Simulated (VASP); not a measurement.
# BaScO2F (P4/mmm) in VASP: single point with PBEsol

Aim: the single point of BaScO2F with PBEsol.

All numbers are computed with VASP 6.6.1; they aren't measurements. Logs are shortened: lines on timing, memory, paths and dates and some standing lists are left out, and cuts for length are marked.

**1. The cell of the first run**

Symmetry: P4/mmm, No. 123, tetragonal system. Conventional cell: a = 4.207 Å, b = 4.207 Å, c = 4.211 Å, α = 90.00°, β = 90.00°, γ = 90.00°. Ba (site symmetry 4/mmm) has 4 F at 2.97 Å and 8 O at 2.98 Å and 8 Sc at 3.64 Å within 3.9 Å. Within 2.8 Å of Sc (site symmetry 4/mmm) lie 4 O at 2.10 Å and 2 F at 2.11 Å. O (site symmetry mmm) has 2 Sc at 2.10 Å within 2.8 Å. F (site symmetry 4/mmm) has 2 Sc at 2.11 Å within 2.8 Å.

**2. Single point, PBEsol**

INCAR reads:

```
SYSTEM = BaScO2F
PREC = Accurate
ENCUT = 520
EDIFF = 1E-6
ISMEAR = 0
SIGMA = 0.01
LREAL = .FALSE.
LASPH = .TRUE.
NELM = 80
ALGO = Normal
ISIF = 2
LWAVE = .FALSE.
LCHARG = .TRUE.
GGA = PS
LELF = .TRUE.
LVHAR = .TRUE.
NBANDS = 28
```

KPOINTS reads:

```
Automatic mesh
0
G
  6 6 6
  0 0 0
```

POSCAR reads:

```
BaScO2F
1.0
    4.2069470000      0.0000000000      0.0000000000
    0.0000000000      4.2069470000      0.0000000000
    0.0000000000      0.0000000000      4.2114130000
Ba Sc O F
1 1 2 1
Direct
    0.5000000000      0.5000000000      0.5000000000
    0.0000000000      0.0000000000      0.0000000000
    0.5000000000      0.0000000000      0.0000000000
    0.0000000000      0.5000000000      0.0000000000
    0.0000000000      0.0000000000      0.5000000000
```

Potentials or basis: VASP PAW PBE potentials, release 64 (Ba_sv, Sc_sv, O, F).

Run with:

```
$ cat potpaw_PBE.64/Ba_sv/POTCAR potpaw_PBE.64/Sc_sv/POTCAR potpaw_PBE.64/O/POTCAR potpaw_PBE.64/F/POTCAR > POTCAR
$ mpirun -np 1 vasp_std > vasp.out
```

OUTCAR:

```text
SYSTEM = BaScO2F
   PREC = Accurate
   ENCUT = 520
   EDIFF = 1E-6
   ISMEAR = 0
   LREAL = .FALSE.
   LASPH = .TRUE.
   NELM = 80
   ISIF = 2
   GGA = PS

 ion  position               nearest neighbor table
   1  0.500  0.500  0.500-   5 2.97   5 2.97   5 2.97   5 2.97   4 2.98   3 2.98   4 2.98   3 2.98
                             4 2.98   3 2.98   4 2.98   3 2.98   2 3.64   2 3.64   2 3.64   2 3.64
   2  0.000  0.000  0.000-   3 2.10   4 2.10   4 2.10   3 2.10   5 2.11   5 2.11   1 3.64   1 3.64
                             1 3.64   1 3.64   1 3.64   1 3.64   1 3.64   1 3.64
   3  0.500  0.000  0.000-   2 2.10   2 2.10   1 2.98   1 2.98   1 2.98   1 2.98
   4  0.000  0.500  0.000-   2 2.10   2 2.10   1 2.98   1 2.98   1 2.98   1 2.98
   5  0.000  0.000  0.500-   2 2.11   2 2.11   1 2.97   1 2.97   1 2.97   1 2.97

  LATTYP: Found a simple tetragonal cell.
 ALAT       =     4.2069470000
 C/A-ratio  =     1.0010615774

  Lattice vectors:

 A1 = (   4.2069470000,   0.0000000000,   0.0000000000)
 A2 = (   0.0000000000,   4.2069470000,   0.0000000000)
 A3 = (   0.0000000000,   0.0000000000,   4.2114130000)

Analysis of symmetry for initial positions (statically):
=====================================================================
 Subroutine PRICEL returns:
 Original cell was already a primitive cell.

 Routine SETGRP: Setting up the symmetry group for a
 simple tetragonal supercell.

 Subroutine GETGRP returns: Found 16 space group operations
 (whereof 16 operations were pure point group operations)
 out of a pool of 16 trial point group operations.

The static configuration has the point symmetry D_4h.

Analysis of symmetry for dynamics (positions and initial velocities):
=====================================================================
 Subroutine PRICEL returns:
 Original cell was already a primitive cell.

 Routine SETGRP: Setting up the symmetry group for a
 simple tetragonal supercell.

 Subroutine GETGRP returns: Found 16 space group operations
 (whereof 16 operations were pure point group operations)
 out of a pool of 16 trial point group operations.

The dynamic configuration has the point symmetry D_4h.

 Subroutine INISYM returns: Found 16 space group operations
 (whereof 16 operations are pure point group operations),
 and found     1 'primitive' translations

----------------------------------------------------------------------------------------

                                     Primitive cell

  volume of cell :      74.5353

  direct lattice vectors                    reciprocal lattice vectors
     4.206947000  0.000000000  0.000000000     0.237702068  0.000000000  0.000000000
     0.000000000  4.206947000  0.000000000     0.000000000  0.237702068  0.000000000
     0.000000000  0.000000000  4.211413000     0.000000000  0.000000000  0.237449996

  length of vectors
     4.206947000  4.206947000  4.211413000     0.237702068  0.237702068  0.237449996

  position of ions in fractional coordinates (direct lattice)
     0.500000000  0.500000000  0.500000000
     0.000000000  0.000000000  0.000000000
     0.500000000  0.000000000  0.000000000
     0.000000000  0.500000000  0.000000000
     0.000000000  0.000000000  0.500000000

  ion indices of the primitive-cell ions
   primitive index   ion index
                 1           1
                 2           2
                 3           3
                 4           4
                 5           5

----------------------------------------------------------------------------------------

 KPOINTS: Automatic mesh

Automatic generation of k-mesh.
 Grid dimensions read from file:
 generate k-points for:    6    6    6

 Generating k-lattice:

  Cartesian coordinates                     Fractional coordinates (reciprocal lattice)
     0.039617011  0.000000000  0.000000000     0.166666667  0.000000000  0.000000000
     0.000000000  0.039617011  0.000000000     0.000000000  0.166666667  0.000000000
     0.000000000  0.000000000  0.039574999     0.000000000  0.000000000  0.166666667

  Length of vectors
     0.039617011  0.039617011  0.039574999

  Shift w.r.t. Gamma in fractional coordinates (k-lattice)
     0.000000000  0.000000000  0.000000000

 Subroutine IBZKPT returns following result:
 ===========================================

 Found     40 irreducible k-points:

 Following reciprocal coordinates:
            Coordinates               Weight
  0.000000  0.000000  0.000000      1.000000
  0.166667  0.000000  0.000000      4.000000
  0.333333  0.000000  0.000000      4.000000
  0.500000  0.000000  0.000000      2.000000
  0.166667  0.166667  0.000000      4.000000
  0.333333  0.166667  0.000000      8.000000
[... 16 lines left out ...]
  0.333333  0.000000  0.333333      8.000000
  0.500000  0.000000  0.333333      4.000000
 [... further k-points ...]
   k-points           NKPTS =     40   k-points in BZ     NKDIM =     40   number of bands    NBANDS=     28
   number of dos      NEDOS =    301   number of ions     NIONS =      5
   total plane-waves  NPLWV =  32768
   dimension x,y,z NGX =    32 NGY =   32 NGZ =   32
   dimension x,y,z NGXF=    64 NGYF=   64 NGZF=   64
   ions per type =               1   1   2   1
   NGX,Y,Z   is equivalent  to a cutoff of  12.65, 12.65, 12.63 a.u.
   NGXF,Y,Z  is equivalent  to a cutoff of  25.29, 25.29, 25.26 a.u.
 SYSTEM =  BaScO2F
   PREC   = accura    normal or accurate (medium, high low for compatibility)
   ISTART =      0    job   : 0-new  1-cont  2-samecut
   ICHARG =      2    charge: 1-file 2-atom 10-const
   ISPIN  =      1    spin polarized calculation?
   LNONCOLLINEAR =      F non collinear calculations
   LSORBIT =      F    spin-orbit coupling
   LASPH  =      T    aspherical Exc in radial PAW
   ENCUT  =  520.0 eV  38.22 Ry    6.18 a.u.   7.82  7.82  7.83*2*pi/ulx,y,z
   NELM   =     80;   NELMIN=  2; NELMDL= -5     # of ELM steps
   EDIFF  = 0.1E-05   stopping-criterion for ELM
   LREAL  =      F    real-space projection
[... 7 lines left out ...]
   TEBEG  =    0.0;   TEEND  =   0.0 temperature during run
   PSTRESS=    0.0 pullay stress
   NELECT =      40.0000    total number of electrons
   NUPDOWN=      -1.0000    fix difference up-down
   EMIN   =  10.00;   EMAX   =-10.00  energy-range for DOS
   EFERMI =   0.00;   METHOD = LEGACY
   ISMEAR =     0;   SIGMA  =   0.01  broadening in eV -4-tet -1-fermi 0-gaus
   EFERMI_NEDOS =   21; number of points for ismear=-14 and -15
   IALGO  =     38    algorithm
   IMIX   =      4    mixing-type and parameters
     AMIX     =   0.40;   BMIX     =  1.00
     AMIX_MAG =   1.60;   BMIX_MAG =  1.00
  volume/ion in A,a.u.               =      14.91       100.60
  Fermi-wavevector in a.u.,A,eV,Ry     =   1.330375  2.514045 24.080932  1.769899
  Thomas-Fermi vector in A             =   2.459467
   LORBIT       =      0    0 simple, 1 ext, 2 COOP (PROOUT), +10 PAW based schemes
   GGA     = PS    functional components
   LHFCALC =     F    Hartree Fock is set to
   AEXX    =    0.0000 exact exchange contribution
   IVDW    =     0    specifies the selected vdW correction
   LEPSILON=     F    determine dielectric tensor
   LRPA    =     F    only Hartree local field effects (RPA)
 non-spin polarized calculation
 Gauss-broadening in eV      SIGMA  =   0.01
  energy-cutoff  :      520.00
  volume of cell :       74.54
 maximum number of plane-waves:      2024
 NGX is ok and might be reduce to    32
   NGX = 15   NGY = 15   NGZ = 15

 number of electron      39.9999985 magnetization

 Free energy of the ion-electron system (eV)
  ---------------------------------------------------
  ext. energy  EPLUGINS =         0.00000000
  ---------------------------------------------------
  free energy    TOTEN  =       -38.27543682 eV

  energy without entropy =      -38.27543682  energy(sigma->0) =      -38.27543682

 E-fermi :   2.8716     XC(G=0): -10.6375

 val. band max:        2.7495863094   @ k =   0.5000   0.5000   0.5000
 cond. band min:       5.6930246805   @ k =   0.0000   0.0000   0.0000
 fundamental gap:      2.9434383711
 Fermi energy:         2.8716053771

 k-point     1 :       0.0000    0.0000    0.0000
  band No.  band energies     occupation
      1     -45.1164      2.00000
      2     -24.1459      2.00000
      3     -23.7847      2.00000
      4     -23.7847      2.00000
      5     -23.5581      2.00000
      6     -21.2929      2.00000
[... 20 lines left out ...]
     27       8.1226      0.00000
     28       8.5413      0.00000

 k-point     2 :       0.1667    0.0000    0.0000
  band No.  band energies     occupation
      1     -45.1160      2.00000
      2     -24.1451      2.00000
      3     -23.8305      2.00000
      4     -23.7839      2.00000
      5     -23.5166      2.00000
      6     -21.3112      2.00000
[... 20 lines left out ...]
     27       8.3226      0.00000
     28       9.0450      0.00000

 k-point     3 :       0.3333    0.0000    0.0000
  band No.  band energies     occupation
      1     -45.1152      2.00000
      2     -24.1436      2.00000
      3     -23.9039      2.00000
      4     -23.7824      2.00000
      5     -23.4496      2.00000
      6     -21.3495      2.00000
[... 20 lines left out ...]
     27       8.9621      0.00000
     28       9.5645      0.00000

 k-point     4 :       0.5000    0.0000    0.0000
  band No.  band energies     occupation
      1     -45.1148      2.00000
      2     -24.1428      2.00000
      3     -23.9363      2.00000
      4     -23.7816      2.00000
      5     -23.4192      2.00000
      6     -21.3692      2.00000
[... 20 lines left out ...]
     27       9.3381      0.00000
     28       9.4064      0.00000

 k-point     5 :       0.1667    0.1667    0.0000
  band No.  band energies     occupation
      1     -45.1156      2.00000
      2     -24.1443      2.00000
      3     -23.8374      2.00000
      4     -23.8103      2.00000
      5     -23.4900      2.00000
      6     -21.3242      2.00000
[... 20 lines left out ...]
     27       8.7781      0.00000
     28       9.3572      0.00000

 k-point     6 :       0.3333    0.1667    0.0000
  band No.  band energies     occupation
      1     -45.1148      2.00000
      2     -24.1429      2.00000
      3     -23.8943      2.00000
      4     -23.8114      2.00000
      5     -23.4437      2.00000
      6     -21.3514      2.00000
[... 463 lines left out ...]
      5     -23.4626      2.00000
      6     -20.7184      2.00000
[... 20 lines left out ...]
     27       8.9132      0.00000
     28       9.2809      0.00000

 k-point    22 :       0.1667    0.0000    0.3333
  band No.  band energies     occupation
      1     -45.1136      2.00000
      2     -24.5507      2.00000
      3     -23.8123      2.00000
      4     -23.7812      2.00000
      5     -23.4541      2.00000
      6     -20.7298      2.00000
[... 20 lines left out ...]
     27       9.2513      0.00000
     28       9.4282      0.00000

 k-point    23 :       0.3333    0.0000    0.3333
  band No.  band energies     occupation
      1     -45.1128      2.00000
      2     -24.5326      2.00000
      3     -23.8705      2.00000
      4     -23.7797      2.00000
      5     -23.4386      2.00000
      6     -20.7532      2.00000
[... 20 lines left out ...]
     27       9.5034      0.00000
     28       9.6953      0.00000

 k-point    24 :       0.5000    0.0000    0.3333
  band No.  band energies     occupation
      1     -45.1124      2.00000
      2     -24.5235      2.00000
      3     -23.8985      2.00000
      4     -23.7790      2.00000
      5     -23.4314      2.00000
      6     -20.7651      2.00000
[... 20 lines left out ...]
     27       9.8749      0.00000
     28      10.4573      0.00000

 [... further k-points ...]

------------------------ aborting loop because EDIFF is reached ----------------------------------------

  FORCE on cell =-STRESS in cart. coord.  units (eV):
  Direction    XX          YY          ZZ          XY          YZ          ZX
  --------------------------------------------------------------------------------------
  -------------------------------------------------------------------------------------
  Total       -2.1826171     -2.1826171     -2.1794931      0.0000000     -0.0000000      0.0000000
  in kB      -46.9165664    -46.9165664    -46.8494145      0.0000000     -0.0000000      0.0000000
  external PRESSURE =     -46.8941824 kB  Pullay stress =       0.0000000 kB

 VOLUME and BASIS-vectors are now :
 -----------------------------------------------------------------------------
  energy-cutoff  :      520.00
  volume of cell :       74.54
      direct lattice vectors                 reciprocal lattice vectors
     4.206947000  0.000000000  0.000000000     0.237702068  0.000000000  0.000000000
     0.000000000  4.206947000  0.000000000     0.000000000  0.237702068  0.000000000
     0.000000000  0.000000000  4.211413000     0.000000000  0.000000000  0.237449996

 POSITION                                       TOTAL-FORCE (eV/Angst)
 -----------------------------------------------------------------------------------
      2.10347      2.10347      2.10571         0.000000      0.000000      0.000000
      0.00000      0.00000      0.00000         0.000000      0.000000      0.000000
      2.10347      0.00000      0.00000         0.000000      0.000000      0.000000
      0.00000      2.10347      0.00000         0.000000      0.000000      0.000000
      0.00000      0.00000      2.10571         0.000000      0.000000      0.000000
 -----------------------------------------------------------------------------------
    total drift:                                0.000000      0.000000     -0.000000

  FREE ENERGIE OF THE ION-ELECTRON SYSTEM (eV)
  ---------------------------------------------------
  free  energy   TOTEN  =       -38.2754368204 eV

  energy  without entropy=      -38.2754368204  energy(sigma->0) =      -38.27543682
```

Wall time 2.8 min (1 thread of AMD EPYC 7R43 (Zen 3), shared host); peak memory 0.18 GiB.

Results:

| Item | Value |
| --- | --- |
| Free energy | -38.2754 eV |
| Pressure | -4.7 GPa |
| Band gap on the k mesh | 2.94 eV (least direct gap 3.32 eV) |

Caveat: the cell stands under tension; the PAW data sets were made with another functional, which shifts forces and pressure a little; spin-orbit coupling is left out, which moves the levels of the heavy elements. A k mesh can miss the band edges.
